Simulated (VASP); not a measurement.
# TePb2Se (R-3m) in VASP: notebook, part 2 of 2

VASP 6.6.1.

## (3) Single point, PBEsol

INCAR reads:

```
ALGO     = Normal         # electronic algorithm
EDIFF    = 1E-6           # SCF threshold, eV
ENCUT    = 500            # plane-wave cutoff, eV
GGA      = PS             # functional
GGA_COMPAT= False        
ISIF     = 2              # what is computed and relaxed
ISMEAR   = 0              # smearing method
LASPH    = True           # aspherical terms in the spheres
LCHARG   = False          # write CHGCAR
LREAL    = False          # projectors in reciprocal space
LWAVE    = False          # write WAVECAR
NBANDS   = 28             # bands
NELM     = 120            # most SCF steps
PREC     = Accurate       # precision mode
SIGMA    = 0.01           # smearing width, eV
```

KPOINTS reads:

```
k-points
0
Gamma
  6 6 6
```

POSCAR reads:

```
TePb2Se
1.0
    2.2470990900      1.2973632600      7.3349964600
   -2.2470990900      1.2973632600      7.3349964600
    0.0000000000     -2.5947265300      7.3349964600
Te Pb Se
1 2 1
Direct
    0.5000000002      0.5000000002      0.4999999983
    0.7446973706      0.7446973706      0.7446973677
    0.2553026302      0.2553026302      0.2553026293
    0.0000000000      0.0000000000      0.0000000000
```

Potentials or basis: VASP PAW PBE potentials, release 64 (Te, Pb_d, Se).

Run with:

```bash
cat potpaw_PBE.64/Te/POTCAR potpaw_PBE.64/Pb_d/POTCAR potpaw_PBE.64/Se/POTCAR > POTCAR
mpirun -np 1 vasp_std > vasp.out
```

OUTCAR:

```text
EDIFF = 1E-6
   ENCUT = 500
   GGA = PS
   ISIF = 2
   ISMEAR = 0
   LASPH = True
   LREAL = False
   NELM = 120
   PREC = Accurate

 ion  position               nearest neighbor table
   1  0.500  0.500  0.500-   2 3.25   2 3.25   2 3.25   3 3.25   3 3.25   3 3.25
   2  0.745  0.745  0.745-   4 3.11   4 3.11   4 3.11   1 3.25   1 3.25   1 3.25
   3  0.255  0.255  0.255-   4 3.11   4 3.11   4 3.11   1 3.25   1 3.25   1 3.25
   4  0.000  0.000  0.000-   2 3.11   2 3.11   2 3.11   3 3.11   3 3.11   3 3.11

  LATTYP: Found a trigonal (rhomboedric) cell.
 ALAT       =     7.7804099389
 COS(alpha) =     0.8331717928

  Lattice vectors:

 A1 = (   2.2470990900,   1.2973632600,   7.3349964600)
 A2 = (  -2.2470990900,   1.2973632600,   7.3349964600)
 A3 = (   0.0000000000,  -2.5947265300,   7.3349964600)

Analysis of symmetry for initial positions (statically):
=====================================================================
 Subroutine PRICEL returns:
 Original cell was already a primitive cell.

 Routine SETGRP: Setting up the symmetry group for a
 trigonal (rhombohedral) supercell.

 Subroutine GETGRP returns: Found 12 space group operations
 (whereof 12 operations were pure point group operations)
 out of a pool of 12 trial point group operations.

The static configuration has the point symmetry D_3d.

Analysis of symmetry for dynamics (positions and initial velocities):
=====================================================================
 Subroutine PRICEL returns:
 Original cell was already a primitive cell.

 Routine SETGRP: Setting up the symmetry group for a
 trigonal (rhombohedral) supercell.

 Subroutine GETGRP returns: Found 12 space group operations
 (whereof 12 operations were pure point group operations)
 out of a pool of 12 trial point group operations.

The dynamic configuration has the point symmetry D_3d.

 Subroutine INISYM returns: Found 12 space group operations
 (whereof 12 operations are pure point group operations),
[... 120 lines left out ...]
     AMIX_MAG =   1.60;   BMIX_MAG =  1.00
  volume/ion in A,a.u.               =      32.08       216.46
  Fermi-wavevector in a.u.,A,eV,Ry     =   1.110069  2.097726 16.765812  1.232252
  Thomas-Fermi vector in A             =   2.246616
   LORBIT       =      0    0 simple, 1 ext, 2 COOP (PROOUT), +10 PAW based schemes
   GGA     = PS    functional components
   LHFCALC =     F    Hartree Fock is set to
   AEXX    =    0.0000 exact exchange contribution
   IVDW    =     0    specifies the selected vdW correction
   LEPSILON=     F    determine dielectric tensor
   LRPA    =     F    only Hartree local field effects (RPA)
 non-spin polarized calculation
 Gauss-broadening in eV      SIGMA  =   0.01
  energy-cutoff  :      500.00
  volume of cell :      128.30
 maximum number of plane-waves:      3282
 NGX is ok and might be reduce to    60
   NGX = 29   NGY = 29   NGZ = 29

 number of electron      39.9999999 magnetization

 Free energy of the ion-electron system (eV)
  ---------------------------------------------------
  ext. energy  EPLUGINS =         0.00000000
  ---------------------------------------------------
  free energy    TOTEN  =       -17.12554275 eV

  energy without entropy =      -17.12554275  energy(sigma->0) =      -17.12554275

 E-fermi :   4.8662     XC(G=0):  -9.4641

 val. band max:        4.8248459862   @ k =   0.0000   0.0000   0.0000
 cond. band min:       5.3458573780   @ k =   0.5000   0.5000   0.0000
 fundamental gap:      0.5210113918
 Fermi energy:         4.8661859334

 k-point     1 :       0.0000    0.0000    0.0000
  band No.  band energies     occupation
      1     -11.8044      2.00000
      2     -11.8044      2.00000
      3     -11.7874      2.00000
      4     -11.7874      2.00000
      5     -11.7845      2.00000
      6     -11.7845      2.00000
[... 733 lines left out ...]
     27      10.1679      0.00000
     28      11.5247      0.00000

 [... further k-points ...]

------------------------ aborting loop because EDIFF is reached ----------------------------------------

  FORCE on cell =-STRESS in cart. coord.  units (eV):
  Direction    XX          YY          ZZ          XY          YZ          ZX
  --------------------------------------------------------------------------------------
  -------------------------------------------------------------------------------------
  Total       -1.4583863     -1.4583863     -1.4473617      0.0000000      0.0000000      0.0000000
  in kB      -18.2116035    -18.2116034    -18.0739330      0.0000000      0.0000000      0.0000000
  external PRESSURE =     -18.1657133 kB  Pullay stress =       0.0000000 kB

 VOLUME and BASIS-vectors are now :
 -----------------------------------------------------------------------------
  energy-cutoff  :      500.00
  volume of cell :      128.30
      direct lattice vectors                 reciprocal lattice vectors
     2.247099090  1.297363260  7.334996460     0.222509102  0.128465690  0.045444239
    -2.247099090  1.297363260  7.334996460    -0.222509102  0.128465690  0.045444239
     0.000000000 -2.594726530  7.334996460     0.000000000 -0.256931380  0.045444239

 POSITION                                       TOTAL-FORCE (eV/Angst)
 -----------------------------------------------------------------------------------
      0.00000     -0.00000     11.00249        -0.000000     -0.000000      0.000000
      0.00000      0.00000     16.38706        -0.000000      0.000000     -0.020665
      0.00000     -0.00000      5.61793        -0.000000     -0.000000      0.020665
      0.00000      0.00000      0.00000         0.000000     -0.000000      0.000000
 -----------------------------------------------------------------------------------
    total drift:                               -0.000000     -0.000010      0.000011

  FREE ENERGIE OF THE ION-ELECTRON SYSTEM (eV)
  ---------------------------------------------------
  free  energy   TOTEN  =       -17.1255427542 eV

  energy  without entropy=      -17.1255427542  energy(sigma->0) =      -17.12554275
```

stdout:

```text
POSCAR found type information on POSCAR TePbSe
 POSCAR found :  3 types and       4 ions
 scaLAPACK will be used
 -----------------------------------------------------------------------------
|                                                                             |
|                                                                             |
|     You enforced a specific xc type in the INCAR file but a different       |
|     I HOPE YOU KNOW WHAT YOU ARE DOING!                                     |
|                                                                             |
 -----------------------------------------------------------------------------

 LDA part: xc-table for (Slater+PW92), standard interpolation
 POSCAR, INCAR and KPOINTS ok, starting setup
 FFT: planning ... GRIDC
 FFT: planning ... GRID_SOFT
 FFT: planning ... GRID
 WAVECAR not read
 entering main loop
```

Wall time 3.7 min (1 thread of Intel Xeon (Emerald Rapids), shared host); peak memory 0.53 GiB.

Results:

| Quantity | Value |
| --- | --- |
| Free energy | -17.1255 eV |
| Pressure | -1.8 GPa |
| Largest force | 0.021 eV/Å |
| Band gap on the k mesh | 0.52 eV |

Forces in eV/Å, atoms in the order of the input:
```
Te   0.000  0.000  0.000
Pb   0.000  0.000 -0.021
Pb   0.000  0.000  0.021
Se   0.000  0.000  0.000
```

Levels at points of the mesh, in eV from the valence-band top:
```tsv
k point	band 16	band 17	band 18	band 19	band 20	band 21	band 22	band 23	band 24	band 25
(0.00, 0.00, 0.00)	-1.64	-1.43	-0.78	-0.78	0.00	0.58	1.52	1.52	4.33	4.33
(0.50, 0.00, 0.00)	-3.11	-2.43	-1.94	-1.86	-1.86	3.04	3.06	3.42	3.66	3.96
(0.50, 0.50, 0.00)	-2.85	-2.79	-1.02	-0.97	0.00	0.52	1.54	1.55	3.53	5.37
(0.50, 0.50, 0.50)	-1.63	-0.91	-0.91	-0.90	-0.73	2.07	2.31	2.60	2.60	2.79
```

Caveat: the PAW data sets were made with another functional, which shifts forces and pressure a little; spin-orbit coupling is left out, which moves the levels of the heavy elements. A k mesh can miss the band edges.
